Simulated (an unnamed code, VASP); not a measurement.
## SnS in two plane-wave programs

Aim: how closely do two programs agree when they are given the same cell, functional and k mesh? Of the first pair: The structure shown is the start of the unnamed-code relaxation below; VASP solves that cell, so the two are compared at the walk's first step.

Method: plane waves, with VASP 6.6.1 beside it; PBE, in the unnamed code.

### Step 1. Starting point

The cell holds 4 atoms: 2 Sn and 2 S. Its edges and angles: a = 4.626 Å, b = 3.923 Å, c = 29.570 Å, α = 90.0°, β = 90.0°, γ = 90.0°. Vacuum lies along c. The height across the vacuum is the one that the program set for its solve, not the one typed.

### Step 2. The unnamed code: relaxation, PBE

The unnamed code runs on its default PAW (the set named soft_2) files.

The two programs are compared at the cell with which this relaxation starts, whose forces are those of its first step.

input.yaml

```yaml
crystal:
  lattice:
    - [4.625724, 0.0, 0.0]
    - [0.0, 3.923096, 0.0]
    - [0.0, 0.0, 18.6810398]
  atoms:
    - { symbol: Sn, position: [0.0, 0.0, 0.57721194] }
    - { symbol: Sn, position: [0.5, 0.5, 0.42278806] }
    - { symbol: S, position: [0.13, 0.0, 0.43993285] }
    - { symbol: S, position: [0.63, 0.5, 0.56006715] }
  periodic: [true, true, false]
kpoints:
  mp_grid: { grid: [6, 7, 1] }
scf:
  occupations: { method: fermi_dirac, width: 0.05 }
hamiltonian:
  xc: pbe
  pseudopotentials: { kind: paw }
output:
  forces: true
  stress: true
relax:
  f_tol: 0.02
  max_steps: 50
  cell: {}
```

Launch:

```
dft run input.yaml --threads 4 --pin off --max-ram 8192MiB --backend cpu --events-out ev --progress --plain --runs-dir out
```

Numbers of over 12 decimals in the logs are rounded to 6 here.

The log of the run:

```text
Warning: crystal.periodic: the lattice vector that does not repeat stood 0.000° off the slab's normal, 18.681 Å along it as the deck builds it. The run solves the slab on a vector along the normal, 29.570 Å long, with every atom where it was (on the deck's vector they left 15.80 Å outside them, and the widest stretch free of ions among them is 2.24 Å). A fractional position that the run reports is one of the run's ce [...]
crystal.periodic: the lattice vector that does not repeat stood 0.000° off the slab's normal, 18.681 Å along it as the deck builds it. The run solves the slab on a vector along the normal, 29.570 Å long, with every atom where it was (on the deck's vector they left 15.80 Å outside them, and the widest stretch free of ions among them is 2.24 Å). A fractional position that the run reports is one of the run's cell, which [...]
Engine: dft, x86_64-unknown-linux-gnu
Pseudopotentials: kind: paw
Pseudopotential: Sn, paw, valence charge 14, recommended cutoff 420 eV (normal), Sn.paw
Pseudopotential: S, paw, valence charge 6, recommended cutoff 420 eV (normal), S.paw
Functional definition: PBE
  parameter kappa = 0.804
  parameter beta = 0.066725
  exchange = pbe_x(kappa = kappa, mu = beta*pi^2/3)
  correlation = pbe_c(beta = beta)
Crystal: 4 atoms, lattice volume = 536.604 Å³
Basis set: ecut = 420 eV, 10493 PW (Γ), exchange–correlation on 64×54×400 points (8 copies of the dense FFT grid, shifted against one another)
Bands: 24, of which v1, the nominal top of the filled ones, is band 20 counted from 1 (19 counted from 0)
Symmetry: 4 space group operations
Space group: Pmn21 (ITA 31), of the structure as read, at distance tolerance 8.1e-5 Å
k-points: 16 of 42 (time reversal used)
Non-local potential: Sn, projectors of the file, l = 0: 2, l = 1: 2, l = 2: 2, l = 3: 2
Non-local potential: S, projectors of the file, l = 0: 2, l = 1: 2, l = 2: 2
PAW form: soft (Blöchl's): semilocal exchange-correlation on the pseudo side does not see the compensation charge
PAW one-centre angular grid: Sn, 590 points (default); XC on 64 Gauss nodes
PAW one-centre angular grid: S, 110 points (default); XC on 64 Gauss nodes
Initial density: superposition of atomic densities (neutral atoms: chi_scale 0, normalization atom), corrected by the library's trained network
Initial wavefunctions: pseudopotential atomic-orbital guess
Functional: x = pbe(κ = 0.804, μ = 0.219515), c = pbe(β = 0.066725)
SCF iter   1: F=—  HF=-13854.155534 eV  |F-HF|=—  |Δ(HF+E_count)|=         —  Δρ=1.08e-3  dr2=1.74e-2  ethr=1.77e-3  ⟨swp⟩=11.2  Hψ=2656  notcnv=0
preconditioner: auto → Resta (q_TF=auto, 1.770 Å⁻¹)  ε∞=1.8  [insulator: Δε(μ)=1.700 eV  Ē_g=8.047 eV  σ=0.050 eV  W_gap=1.00  n_scr=52 (ndim 8)  ℏωp=7.2 eV  f_vac=0.759  D(μ)=0.00/eV (n_scr^D=0)  ε∞_Penn≈1.8  vacuum switching on, ρ_ref=4.7e-3 e/Å³]
[...]
relax step   6: F+E_penalty+E_count = -13854.19619908 eV  Δ(F+E_penalty+E_count) = -5.660e-3 eV  max|allowed force component| = 4.799e-2 eV/Å  Δτ_max = 0.0528 Å  P = +0.431 N/m  Ω = 513.787 Å³  energy of the carried Pulay correction = +8.193e-4 eV  fix = [c, alpha, beta]  reactions: c +0.000 N/m  (6 SCF iters, dr2 threshold 2.11e-7 eV, accepted)
[...]
relax step   7: F+E_penalty+E_count = -13854.19532125 eV  Δ(F+E_penalty+E_count) = +8.778e-4 eV  max|allowed force component| = 6.686e-2 eV/Å  Δτ_max = 0.0173 Å  P = -0.359 N/m  Ω = 524.719 Å³  energy of the carried Pulay correction = +4.224e-4 eV  fix = [c, alpha, beta]  (6 SCF iters, dr2 threshold 2.81e-7 eV, rejected (line search))
[...]
relax step   8: F+E_penalty+E_count = -13854.19857952 eV  Δ(F+E_penalty+E_count) = -2.380e-3 eV  max|allowed force component| = 3.537e-3 eV/Å  Δτ_max = 0.0066 Å  P = +0.030 N/m  Ω = 519.052 Å³  energy of the carried Pulay correction = +6.271e-4 eV  fix = [c, alpha, beta]  reactions: c +0.000 N/m  (9 SCF iters, accepted)
[...]
relax step   9: F+E_penalty+E_count = -13854.19833613 eV  Δ(F+E_penalty+E_count) = +2.434e-4 eV  max|allowed force component| = 3.618e-3 eV/Å  Δτ_max = 0.0000 Å  P = +0.027 N/m  Ω = 519.052 Å³  fix = [c, alpha, beta]  reactions: c +0.000 N/m  stress off target by 2.71e-2 N/m on what of the cell is left free  SCF on the basis re-selected at this cell (its energy is not comparable with the rows above)  (7 SCF iters)
basis re-selected at this cell: Δ(F+E_penalty+E_count) = +2.434e-4 eV, ΔP = -0.004 N/m vs the last step (what re-selecting the basis moved, of the pressure what is left beyond the Pulay correction that the steps carried, after the strain that the cell walked since its last selection, with what the two solves' SCF thresholds leave and, on support functions, any second-order correction that the steps lacked; it is no measure of the basis error at this ecutwfc). The dense FFT grid was sized anew with the basis: this SCF ran on 30×30×200 points, the steps before it on 32×27×200, so part of this shift can come from that change (see relax.cell in the input reference). [rest of the remark cut]
SCF converged after 7 iterations
Free energy (F): -13854.198336 eV
Harris-Foulkes:  -13854.198336 eV  (|F-HF|=7.64e-11)
Internal energy: -13854.198336 eV  (E = F + TS)
E sigma→0 (E₀):  -13854.198336 eV
Entropy (-TS):   -0.000000 eV (-0.000 meV/atom)
Fermi energy:    -3.938694 eV
--- Per-component energies (eV) ---
  E_band       = -703.286571
  E_kinetic    = 582.064084
  E_local      = -49622.229040  (includes V_loc(G=0)·N_el)
  E_nonlocal   = -8.481004
  E_hartree    = 24710.994332
  E_xc         = -959.510425
  E_vxc        = -366.200396  (∫ρ·V_xc dr)
  E_paw        = -9467.099426  (= ΣΔE_a)
  E_vpaw       = -710.428853  (= ΣTr[D̂ρ^β])
  E_aug_tail   = 0.000002  (compensation charges beyond the density's cutoff)
  E_ewald      = 20910.063140
  E_smearing   = -0.000000  (= −TS)
  E_closure    = 0.000000  (closes the sum)
  Σ components = -13854.198336   (vs F -13854.198336, Δ=0.00e0)
--- Forces (eV/Å), atoms counted from 1 ---
  atom   1  Sn     0.00041295     0.00000000     0.00361794
  atom   2  Sn     0.00041295     0.00000000    -0.00361794
  atom   3  S     -0.00041212     0.00000000    -0.00160108
  atom   4  S     -0.00041212     0.00000000     0.00160108
  max |Σ_I F_I| component: 1.66e-6 eV/Å
--- 2D stress c σ (N/m, compression-positive) ---
        0.026522       0.000000       0.000000
        0.000000       0.027108       0.000000
        0.000000       0.000000       0.000000
  P = ½ c Tr σ = 0.0268 N/m
--- Relaxed structure (8 steps of the walk, 7 accepted, 1 SCFs on fresh bases) ---
  F+E_penalty+E_count = -13854.19833613 eV   max|allowed force component| = 3.618e-3 eV/Å   (the final SCF, on the basis selected at the relaxed cell)
  cell:  # Å, volume = 519.0524 Å³
    - [4.304694, 0.0, 0.0]
    - [0.0, 4.077777, 0.0]
    - [0.0, 0.0, 29.569597]
  atoms:
    - { symbol: Sn, position: [0.025122, 0, 0.364123] }
    - { symbol: Sn, position: [0.525122, 0.500000, 0.267642] }
    - { symbol: S, position: [0.104878, 0, 0.277252] }
    - { symbol: S, position: [0.604878, 0.500000, 0.354513] }
```

It took 39 s on 4 threads of Intel Xeon Platinum 8375C at 2.90GHz (Ice Lake), shared host; peak memory 0.84 GiB.

The column dr2 measures how far the density is from self-consistency, as an energy; F and HF (Harris–Foulkes) agree once it is small.

### Step 3. VASP: single point, PBE, start cell, pair 1

The same cell, functional, mesh and smearing now go to VASP, with its own data sets.

Lines of VASP's logs that name or quote its potential files are left out.

INCAR

```
SYSTEM = SnS
PREC = Accurate
ENCUT = 400
EDIFF = 1E-06
NELM = 120
ISMEAR = -1
SIGMA = 0.05
LREAL = .FALSE.
ALGO = Normal
GGA = PE
NBANDS = 26
LORBIT = 11
LWAVE = .FALSE.
LCHARG = .FALSE.
ISIF = 2
LDIPOL = .TRUE.
IDIPOL = 3
DIPOL = 0.5 0.5 0.316
LVHAR = .TRUE.
LASPH = .TRUE.
GGA_COMPAT = .FALSE.
EFERMI = MIDGAP
NELMDL = -8
KPAR = 2
```

POSCAR

```
SnS
1.0
    4.6257240000      0.0000000000      0.0000000000
    0.0000000000      3.9230960000      0.0000000000
    0.0000000000      0.0000000000     29.5695970000
Sn S
2 2
Direct
    0.0000000000      0.0000000000      0.3646623591
    0.5000000000      0.5000000000      0.2671027610
    0.1299999741      0.0000000000      0.2779342241
    0.6299999741      0.5000000000      0.3538308960
```

KPOINTS

```
Automatic mesh
0
Gamma
6 7 1
0 0 0
```

The projector-augmented-wave data sets are Sn_d and S (PBE family, release 64).

Launch:

```
mpirun -np 2 vasp_std
```

The log of the run:

```text
[banner, memory and clock lines left out]
running    2 mpi-ranks, on    1 nodes
 distrk:  each k-point on    1 cores,    2 groups
 distr:  one band on    1 cores,    1 groups

 POSCAR found type information on POSCAR SnS
 POSCAR found :  2 types and       4 ions
 LDA part: xc-table for (Slater+PW92), standard interpolation
 POSCAR, INCAR and KPOINTS ok, starting setup
 FFT: planning ... GRIDC
 FFT: planning ... GRID_SOFT
 FFT: planning ... GRID
 WAVECAR not read
 entering main loop
       N       E                     dE             d eps       ncg     rms          rms(c)
DAV:   1     0.248809433817E+03    0.24881E+03   -0.15463E+04  1088   0.978E+02
DAV:   2     0.154717091581E+02   -0.23334E+03   -0.22940E+03  1004   0.248E+02
DAV:   3    -0.172632393835E+02   -0.32735E+02   -0.32405E+02  1082   0.104E+02
DAV:   4    -0.183278562649E+02   -0.10646E+01   -0.10602E+01  1000   0.229E+01
DAV:   5    -0.183624614837E+02   -0.34605E-01   -0.34550E-01  1122   0.409E+00
DAV:   6    -0.183640013408E+02   -0.15399E-02   -0.15398E-02  1202   0.798E-01
DAV:   7    -0.183640301580E+02   -0.28817E-04   -0.28817E-04  1248   0.953E-02
DAV:   8    -0.183640306482E+02   -0.49015E-06   -0.49015E-06  1040   0.144E-02    0.801E+00
DAV:   9    -0.175223004115E+02    0.84173E+00   -0.23359E+00  1150   0.806E+00    0.550E+00
DAV:  10    -0.175190676066E+02    0.32328E-02   -0.58337E-01  1046   0.318E+00    0.204E+00
DAV:  11    -0.175061464129E+02    0.12921E-01   -0.95786E-02  1112   0.182E+00    0.351E-01
DAV:  12    -0.175032623796E+02    0.28840E-02   -0.15177E-02  1062   0.712E-01    0.137E-01
DAV:  13    -0.175022954922E+02    0.96689E-03   -0.15631E-03  1140   0.219E-01    0.622E-02
DAV:  14    -0.175018269907E+02    0.46850E-03   -0.64702E-04  1174   0.975E-02    0.510E-02
[...]
DAV:  19    -0.175027297895E+02   -0.95952E-04   -0.52034E-06   866   0.807E-03    0.227E-03
DAV:  20    -0.175028257922E+02   -0.96003E-04   -0.38930E-06   812   0.570E-03    0.233E-03
DAV:  21    -0.175028578628E+02   -0.32071E-04   -0.18686E-06   818   0.356E-03    0.800E-04
DAV:  22    -0.175028875935E+02   -0.29731E-04   -0.13624E-06   724   0.305E-03    0.102E-03
DAV:  23    -0.175029017105E+02   -0.14117E-04   -0.79379E-07   748   0.259E-03    0.507E-04
DAV:  24    -0.175029047991E+02   -0.30886E-05   -0.64321E-08   806   0.100E-03    0.400E-04
DAV:  25    -0.175029067793E+02   -0.19802E-05   -0.28131E-08   676   0.649E-04    0.129E-04
DAV:  26    -0.175029076341E+02   -0.85483E-06   -0.10486E-08   698   0.447E-04
   1 F= -.17502908E+02 E0= -.17502908E+02  d E =-.681707E-08
```

(Continued in part 2 of 2.)

[Lines on the potential files, build, host, timing and source positions are cut from VASP's logs without a mark.]

[Logs are printed without paths, hosts, clocks, repeated set-up lines and the standing remarks that a program may print on its own settings, such as how far it seeks lower states.]

[Hosts, paths, dates, database ids (printed as entryN), source tags and the programs' standing remarks are cut or masked in the printed files.]

[VASP runs that did not converge can be left out without a line of their own.]
